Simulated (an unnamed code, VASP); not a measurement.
# TaC (Tantalcarbide): VASP beside the unnamed code

One calculation is typed for both programs; each brings its own data sets and cutoff. How far apart do they land? The cell is taken from a series of VASP runs on this material, whose earlier steps may have relaxed, scaled or displaced it; both programs get it as it stands.

Calculated with the unnamed code; plane waves, with VASP 6.6.1 beside it; relaxation of cell and atoms at PBEsol with D3(BJ) and relaxation of cell and atoms at PBEsol, spin-orbit coupling.

## Step 1: The structure

The structure is cubic, space group Fm-3m (No. 225). Conventional cell: a = 4.415 Å, b = 4.415 Å, c = 4.415 Å, α = 90.00°, β = 90.00°, γ = 90.00°. Nearest to Ta lie 6 C at 2.21 Å. Nearest to C lie 6 Ta at 2.21 Å. Farther neighbours are not listed.

## Step 2: unnamed code: relaxation of cell and atoms, PBEsol with D3(BJ)

The unnamed code runs on its default PAW (the set named soft_2) files.

The relaxed volume is the usual yardstick between codes: its relative difference is about their pressure difference at one cell divided by the bulk modulus.

The input, input.yaml:

```yaml
crystal:
  lattice:
    - [0.0, 2.2072911741, 2.2072911741]
    - [2.2072911741, 0.0, 2.2072911741]
    - [2.2072911741, 2.2072911741, 0.0]
  atoms:
    - { symbol: Ta, position: [0.0, 0.0, 0.0] }
    - { symbol: C, position: [0.5, 0.5, 0.5] }
hamiltonian:
  xc: pbesol
  pseudopotentials: { kind: paw }
  dispersion: d3bj
kpoints:
  mp_grid: { grid: [18, 18, 18] }
scf:
  occupations: { method: methfessel_paxton, width: 0.15 }
relax:
  f_tol: 0.01
  max_steps: 60
  cell: { stress_tol: 0.05 }
output:
  forces: true
  stress: true
  write_density: true
  write_potential: true
  elf: true
  volumetric_format: npy
```

The run is started by

```console
> dft run input.yaml --threads 4 --pin off --max-ram 9216MiB --backend cpu --events-out ev --progress --plain --runs-dir out
```

Numbers of over 12 decimals in the logs are rounded to 6 here.

Log:

```text
Engine: dft, x86_64-unknown-linux-gnu
Pseudopotentials: kind: paw
Pseudopotential: Ta, paw, valence charge 13, recommended cutoff 420 eV (normal), Ta.paw
Pseudopotential: C, paw, valence charge 4, recommended cutoff 420 eV (normal), C.paw
Functional definition: PBEsol
  exchange = pbesol_x
  correlation = pbesol_c
Crystal: 2 atoms, lattice volume = 21.508 Å³
Basis set: ecut = 420 eV, 411 PW (Γ), exchange–correlation on 48×48×48 points (8 copies of the dense FFT grid, shifted against one another)
Bands: 13, of which v1, the nominal top of the filled ones, is band 9 counted from 1 (8 counted from 0)
Symmetry: 48 space group operations
Space group: Fm-3m (ITA 225), of the structure as read, at distance tolerance 2.8e-5 Å
k-points: 195 of 5832
Non-local potential: Ta, projectors of the file, l = 0: 3, l = 1: 2, l = 2: 2, l = 3: 1
Non-local potential: C, projectors of the file, l = 0: 2, l = 1: 2, l = 2: 1
PAW form: soft (Blöchl's): semilocal exchange-correlation on the pseudo side does not see the compensation charge
PAW frozen core: Ta, regenerated for the run's functional, and the local potential with it (the file was generated under x = pbe(κ = 0.804, μ = 0.219515), c = pbe(β = 0.066725))
PAW frozen core: C, regenerated for the run's functional, and the local potential with it (the file was generated under x = pbe(κ = 0.804, μ = 0.219515), c = pbe(β = 0.066725))
PAW one-centre angular grid: Ta, 590 points (default); XC on 64 Gauss nodes
PAW one-centre angular grid: C, 110 points (default); XC on 64 Gauss nodes
Initial density: superposition of atomic densities (neutral atoms: chi_scale 0, normalization atom), corrected by the library's trained network
Initial wavefunctions: pseudopotential atomic-orbital guess
Functional: x = pbesol(κ = 0.804, μ = 0.123457), c = pbesol(β = 0.046)
SCF iter   1: F=—  HF=-10055.481005 eV  |F-HF|=—  |Δ(HF+E_count)|=         —  Δρ=9.10e-3  dr2=2.10e-2  ethr=1.77e-3  ⟨swp⟩=5.3  Hψ=13014  notcnv=0
preconditioner: auto → none  [metal: Δε(μ)=0.012 eV  Ē_g=10.526 eV  σ=0.150 eV  W_gap=0.07  n_scr=8 (ndim 8)  ℏωp=24.0 eV  f_vac=0.000  D(μ)=1.11/eV (n_scr^D=14)  sad-step TF]
SCF iter   2: F=—  HF=-10055.478192 eV  |F-HF|=—  |Δ(HF+E_count)|=   2.81e-3  S|Δr|=    0.00e0  Δρ=5.96e-3  dr2=9.58e-3  ethr=1.24e-4  ⟨swp⟩=1.0  Hψ=4095  notcnv=0
SCF iter   3: F=—  HF=-10055.475972 eV  |F-HF|=—  |Δ(HF+E_count)|=   2.22e-3  S|Δr|=    0.00e0  Δρ=6.77e-4  dr2=5.05e-5  ethr=5.63e-5  ⟨swp⟩=2.1  Hψ=3146  notcnv=0
SCF iter   4: F=—  HF=-10055.475944 eV  |F-HF|=—  |Δ(HF+E_count)|=   2.82e-5  S|Δr|=    0.00e0  Δρ=1.59e-4  dr2=2.71e-6  ethr=2.97e-7  ⟨swp⟩=2.3  Hψ=4139  notcnv=0
SCF iter   5: F=-10055.475943 eV  HF=-10055.475943 eV  |F-HF|=5.28e-8  |Δ(HF+E_count)|=   7.95e-7  S|Δr|=    0.00e0  Δρ=2.18e-5  dr2=7.18e-8  ethr=5.88e-10  ⟨swp⟩=6.8  Hψ=15134  notcnv=0
SCF 1 converged in 5 iterations: F = -10055.475943 eV  dr2 = 7.18e-8
  greatest PAW one-centre occupation: 1.000 electrons in one spin orbital (limit 2), on the Ta atom at site 0 (counted from 0), in its partial waves of l = 0
relax step   1: F+E_penalty+E_count = -10055.47594333 eV  Δ(F+E_penalty+E_count) = +0.000e0 eV  max|allowed force component| = 3.517e-30 eV/Å  Δτ_max = 0.0000 Å  P = -0.921 GPa  Ω = 21.508 Å³  (5 SCF iters, dr2 threshold 1.00e-7 eV, accepted)
[...]
relax step   2: F+E_penalty+E_count = -10055.47622098 eV  Δ(F+E_penalty+E_count) = -2.776e-4 eV  max|allowed force component| = 8.020e-30 eV/Å  Δτ_max = 0.0000 Å  P = +0.502 GPa  Ω = 21.424 Å³  energy of the carried Pulay correction = +1.665e-4 eV  (4 SCF iters, dr2 threshold 2.00e-7 eV, accepted)
[...]
relax step   3: F+E_penalty+E_count = -10055.47620856 eV  Δ(F+E_penalty+E_count) = +1.242e-5 eV  max|allowed force component| = 6.705e-30 eV/Å  Δτ_max = 0.0000 Å  P = -0.001 GPa  Ω = 21.454 Å³  energy of the carried Pulay correction = +1.078e-4 eV  (3 SCF iters, dr2 threshold 2.00e-7 eV, accepted)
[...]
relax step   4: F+E_penalty+E_count = -10055.47608568 eV  Δ(F+E_penalty+E_count) = +1.229e-4 eV  max|allowed force component| = 1.275e-29 eV/Å  Δτ_max = 0.0000 Å  P = -0.009 GPa  Ω = 21.454 Å³  stress off target by 8.68e-3 GPa  SCF on the basis re-selected at this cell (its energy is not comparable with the rows above)  (4 SCF iters)
basis re-selected at this cell: Δ(F+E_penalty+E_count) = +1.229e-4 eV, ΔP = -0.007 GPa vs the last step (what re-selecting the basis moved, of the pressure what is left beyond the Pulay correction that the steps carried, after the strain that the cell walked since its last selection, with what the two solves' SCF thresholds leave and, on support functions, any second-order correction that the steps lacked; it is no m [...]
SCF converged after 4 iterations
Stability not checked: this state was not tested for a lower state beside it, because cold or Methfessel-Paxton smearing, or corrected tetrahedra, fill the levels in a way that the test cannot read (fill_not_monotonic; see scf.lower_state_search)
Free energy (F): -10055.476086 eV
Harris-Foulkes:  -10055.476086 eV  (|F-HF|=1.82e-12)
Internal energy: -10055.473781 eV  (E = F + TS)
E sigma→0 (E₀):  -10055.475509 eV
Entropy (-TS):   -0.002305 eV (-1.152 meV/atom)
Fermi energy:    20.494960 eV
--- Per-component energies (eV) ---
  E_band       = -55.620673
  E_kinetic    = 459.013563
  E_local      = -536.388625  (includes V_loc(G=0)·N_el)
  E_nonlocal   = 44.204878
  E_hartree    = 183.200288
  E_xc         = -267.017310
  E_vxc        = -266.174094  (∫ρ·V_xc dr)
  E_paw        = -8368.265168  (= ΣΔE_a)
  E_vpaw       = -122.677161  (= ΣTr[D̂ρ^β])
  E_aug_tail   = 0.000203  (compensation charges beyond the density's cutoff)
  E_ewald      = -1569.510724
  E_disp       = -0.945631  (pairwise vdW)
  E_core_change = 0.234747  (= ΣΔE_core)
  E_smearing   = -0.002305  (= −TS)
  E_closure    = 0.000000  (closes the sum)
  Σ components = -10055.476086   (vs F -10055.476086, Δ=0.00e0)
--- Forces (eV/Å), atoms counted from 1 ---
  atom   1  Ta    -0.00000000    -0.00000000     0.00000000
  atom   2  C      0.00000000     0.00000000    -0.00000000
  max |Σ_I F_I| component: 1.24e-29 eV/Å
--- Stress (GPa, compression-positive) ---
       -0.008682      -0.000000      -0.000000
       -0.000000      -0.008682      -0.000000
       -0.000000       0.000000      -0.008682
  P = ⅓ Tr σ = -0.0087 GPa (-0.087 kbar)
--- Band table (eV; the first three rows and the last of 195) ---
  k-point 0: bands = [... 5 lower, 19.1067, 19.1067, 19.1067, 20.0499, 20.0499, 20.0499, 21.2000, 21.2000]
  k-point 1: bands = [... 5 lower, 18.6114, 18.9341, 18.9341, 19.6715, 19.6715, 20.3581, 21.9310, 21.9310]
  k-point 2: bands = [... 5 lower, 17.7131, 18.1983, 18.1983, 19.7320, 19.7320, 20.7530, 23.1394, 23.1394]
  k-point 194: bands = [... 5 lower, 15.1925, 15.4162, 15.4787, 21.6535, 22.7181, 24.8322, 25.6751, 27.3087]
--- Relaxed structure (3 steps of the walk, 3 accepted, 1 SCFs on fresh bases) ---
  F+E_penalty+E_count = -10055.47608568 eV   max|allowed force component| = 1.275e-29 eV/Å   (the final SCF, on the basis selected at the relaxed cell)
  cell:  # Å, volume = 21.4538 Å³
    - [0, 2.205419, 2.205419]
    - [2.205419, 0, 2.205419]
    - [2.205419, 2.205419, 0]
  atoms:
    - { symbol: Ta, position: [0, 0, 0] }
    - { symbol: C, position: [0.500000, 0.500000, 0.500000] }
```

Run time: 4.4 s. Hardware: 4 threads of Intel Xeon Platinum 8375C at 2.90GHz (Ice Lake), shared host; peak memory 0.42 GiB.

## Step 3: VASP: relaxation of cell and atoms, PBEsol with D3(BJ)

The same cell, functional, mesh and smearing now go to VASP, with its own data sets and cutoff.

Lines of VASP's logs that name or quote its potential files are left out.

The input, INCAR:

```
SYSTEM = TaC
PREC = Accurate
ENCUT = 520
EDIFF = 1E-06
NELM = 100
ISMEAR = 1
SIGMA = 0.15
LREAL = .FALSE.
ALGO = Normal
GGA = PS
IVDW = 12
NBANDS = 13
LORBIT = 11
LWAVE = .FALSE.
LCHARG = .FALSE.
KPAR = 4
IBRION = 2
NSW = 50
ISIF = 3
EDIFFG = -0.006
```

The input, POSCAR:

```
TaC
1.0
    0.0000000000      2.2072911741      2.2072911741
    2.2072911741      0.0000000000      2.2072911741
    2.2072911741      2.2072911741      0.0000000000
Ta C
1 1
Direct
    0.0000000000      0.0000000000      0.0000000000
    0.5000000000      0.5000000000      0.5000000000
```

The input, KPOINTS:

```
Automatic mesh
0
Gamma
18 18 18
0 0 0
```

PAW data sets: Ta_pv and C (PBE family, release 64).

The run is started by

```console
> mpirun -np 4 vasp_std
```

Log:

```text
[banner, memory and clock lines left out]
running    4 mpi-ranks, on    1 nodes
 distrk:  each k-point on    1 cores,    4 groups
 distr:  one band on    1 cores,    1 groups

 POSCAR found type information on POSCAR TaC
 POSCAR found :  2 types and       2 ions
|                                                                             |
|               ----> ADVICE to this user running VASP <----                  |
|                                                                             |
|     You enforced a specific xc type in the INCAR file but a different       |
|     [... a line on the potential file left out ...]
|     I HOPE YOU KNOW WHAT YOU ARE DOING!                                     |
|                                                                             |

 LDA part: xc-table for (Slater+PW92), standard interpolation
 POSCAR, INCAR and KPOINTS ok, starting setup
 FFT: planning ... GRIDC
 FFT: planning ... GRID_SOFT
 FFT: planning ... GRID
 WAVECAR not read
 entering main loop
       N       E                     dE             d eps       ncg     rms          rms(c)
DAV:   1     0.803801743420E+02    0.80380E+02   -0.79453E+03  5070   0.113E+03
DAV:   2    -0.239031614908E+02   -0.10428E+03   -0.99409E+02  6140   0.300E+02
DAV:   3    -0.267409010337E+02   -0.28377E+01   -0.28136E+01  6199   0.448E+01
DAV:   4    -0.267604739759E+02   -0.19573E-01   -0.19564E-01  5665   0.397E+00
DAV:   5    -0.267606006491E+02   -0.12667E-03   -0.12667E-03  6154   0.291E-01    0.262E+01
DAV:   6    -0.235778871302E+02    0.31827E+01   -0.82063E+00  5887   0.260E+01    0.999E+00
DAV:   7    -0.235418033222E+02    0.36084E-01   -0.40279E-01  5935   0.492E+00    0.629E+00
DAV:   8    -0.235131809703E+02    0.28622E-01   -0.94228E-02  6025   0.231E+00    0.109E+00
DAV:   9    -0.235087672063E+02    0.44138E-02   -0.12295E-02  5910   0.705E-01    0.118E-01
DAV:  10    -0.235087414481E+02    0.25758E-04   -0.78158E-04  6291   0.338E-01    0.480E-02
DAV:  11    -0.235086854202E+02    0.56028E-04   -0.90847E-05  5965   0.927E-02    0.107E-02
DAV:  12    -0.235086850730E+02    0.34722E-06   -0.13701E-05  6175   0.317E-02    0.426E-03
DAV:  13    -0.235086845766E+02    0.49638E-06   -0.38632E-07  2830   0.610E-03
   1 F= -.24451600E+02 E0= -.24450825E+02  d E =-.244516E+02
 curvature:   0.00 expect dE= 0.000E+00 dE for cont linesearch  0.000E+00
 trial: gam= 0.00000 g(F)=  0.170E-61 g(S)=  0.400E-06 ort = 0.000E+00 (trialstep = 0.100E+01)
 search vector abs. value=  0.400E-06
 reached required accuracy - stopping structural energy minimisation
```

OUTCAR, selected parts (step 3):

```text
ion  position               nearest neighbor table
   1  0.000  0.000  0.000-   2 2.21   2 2.21   2 2.21   2 2.21   2 2.21   2 2.21
   2  0.500  0.500  0.500-   1 2.21   1 2.21   1 2.21   1 2.21   1 2.21   1 2.21

  LATTYP: Found a face centered cubic cell.
 ALAT       =     4.4145823482

 Subroutine GETGRP returns: Found 48 space group operations
 (whereof 48 operations were pure point group operations)

The static configuration has the point symmetry O_h .

 Found    195 irreducible k-points:

   k-points           NKPTS =    195   k-points in BZ     NKDIM =    195   number of bands    NBANDS=     13

   dimension x,y,z NGX =    24 NGY =   24 NGZ =   24
   dimension x,y,z NGXF=    48 NGYF=   48 NGZF=   48

   ENCUT  =  520.0 eV  38.22 Ry    6.18 a.u.   5.80  5.80  5.80*2*pi/ulx,y,z

   NELECT =      15.0000    total number of electrons

 k-points in reciprocal lattice and weights: Automatic mesh
   0.00000000  0.00000000  0.00000000       0.000
   0.05555556  0.00000000  0.00000000       0.001
   0.11111111  0.00000000  0.00000000       0.001
   0.16666667  0.00000000  0.00000000       0.001
   0.22222222  0.00000000  0.00000000       0.001
   0.27777778  0.00000000  0.00000000       0.001
   0.33333333  0.00000000  0.00000000       0.001
   0.38888889  0.00000000  0.00000000       0.001
   0.44444444  0.00000000  0.00000000       0.001
[...]
-0.27777778  0.44444444  0.22222222       0.004
  -0.27777778  0.50000000  0.22222222       0.002

 average (electrostatic) potential at core
       1 -34.6374       2 -46.6305

 E-fermi :   8.4986

 k-point     1 :       0.0000    0.0000    0.0000
  band No.  band energies     occupation
    ...
      6       7.1085      2.00000
      7       7.1085      2.00000
      8       8.0687      2.00039
      9       8.0687      2.00039
     10       8.0687      2.00039
     11       9.1919     -0.00000
     12       9.1919     -0.00000
     13      15.4597      0.00000

 k-point     2 :       0.0556    0.0000    0.0000
  band No.  band energies     occupation
    ...
      6       6.9391      2.00000
      7       6.9391      2.00000
      8       7.6790      2.00000
      9       7.6790      2.00000
     10       8.3727      1.99902
     11       9.9316     -0.00000
     12       9.9316     -0.00000
     13      15.6300      0.00000

 k-point     3 :       0.1111    0.0000    0.0000
  band No.  band energies     occupation
    ...
      5       5.7204      2.00000
      6       6.2062      2.00000
      7       6.2062      2.00000
      8       7.7334      2.00000
      9       7.7334      2.00000
     10       8.7653     -0.03057
     11      11.1451     -0.00000
     12      11.1451     -0.00000
     13      16.0877      0.00000

 Edisp (eV)   -0.94292

  Total       0.00235     0.00235     0.00235     0.00000     0.00000     0.00000
  in kB       0.17512     0.17512     0.17512     0.00000     0.00000     0.00000
  external pressure =        0.18 kB  Pullay stress =        0.00 kB

  energy-cutoff  :      520.00
  volume of cell :       21.51
      direct lattice vectors                 reciprocal lattice vectors
     0.000000000  2.207291174  2.207291174    -0.226521995  0.226521995  0.226521995
     2.207291174  0.000000000  2.207291174     0.226521995 -0.226521995  0.226521995
     2.207291174  2.207291174  0.000000000     0.226521995  0.226521995 -0.226521995

 POSITION                                       TOTAL-FORCE (eV/Angst)
 -----------------------------------------------------------------------------------
      0.00000      0.00000      0.00000        -0.000000      0.000000      0.000000
      2.20729      2.20729      2.20729         0.000000     -0.000000     -0.000000
 -----------------------------------------------------------------------------------
    total drift:                                0.000000     -0.000000     -0.000000

  FREE ENERGIE OF THE ION-ELECTRON SYSTEM (eV)
  ---------------------------------------------------
  free  energy   TOTEN  =       -24.4516004541 eV

  energy  without entropy=      -24.4492754541  energy(sigma->0) =      -24.45082545

 reached required accuracy - stopping structural energy minimisation

 total charge
# of ion       s       p       d       tot
------------------------------------------
    1        0.309   6.292   2.442   9.043
    2        0.863   1.593   0.000   2.456
--------------------------------------------------
tot          1.172   7.885   2.442  11.499

[... 3 further parts left out ...]
```

CONTCAR:

```
TaC
   1.00000000000000
     0.0000000000000000    2.2072911740999999    2.2072911740999999
     2.2072911740999999    0.0000000000000000    2.2072911740999999
     2.2072911740999999    2.2072911740999999    0.0000000000000000
  Ta              C
     1     1
Direct
     0.0000000000000000    0.0000000000000000    0.0000000000000000
     0.5000000000000000    0.5000000000000000    0.5000000000000000
```

Dispersion corrections of this kind ignore metallic screening and tend to overbind metals.

## Step 4: Comparison

Known differences besides the potentials themselves: both relaxations stop at a tolerance, which leaves soft axes loose, and VASP keeps its plane-wave basis; the data sets hold 17 valence electrons in the unnamed code (default PAW (the set named soft_2) files) and 15 in VASP; the cutoff is 420 eV in the unnamed code and 520 eV in VASP; the unnamed code makes its cores anew for this functional, VASP keeps those of its PBE data sets; VASP leaves aspherical gradient terms in its spheres out (LASPH is not set), the unnamed code keeps them; the unnamed code adds a Pulay correction to the stress that steers its cell, VASP none. Total energies have different zeros and are not compared.

The two programs side by side:

| quantity | unnamed code | VASP | difference |
| --- | --- | --- | --- |
| volume (Å³) | 21.45 | 21.51 | -0.25 % |
| edge a after relaxation, in the typed setting (Å) | 3.119 | 3.122 | -0.09 % |

The walks stopped with -0.01 GPa left in the unnamed code and 0.02 GPa in VASP; each walk ends within a tolerance, so the volume difference is uncertain by about these residues over the bulk modulus, most in soft cells.

(Part 1 of 2 ends here.)

[Lines on the potential files, build, host, timing and source positions are cut from VASP's logs without a mark.]

[Logs are printed without paths, hosts, clocks, repeated set-up lines and the standing remarks that a program may print on its own settings, such as how far it seeks lower states.]

[Hosts, paths, dates, database ids (printed as entryN), source tags and the programs' standing remarks are cut or masked in the printed files.]
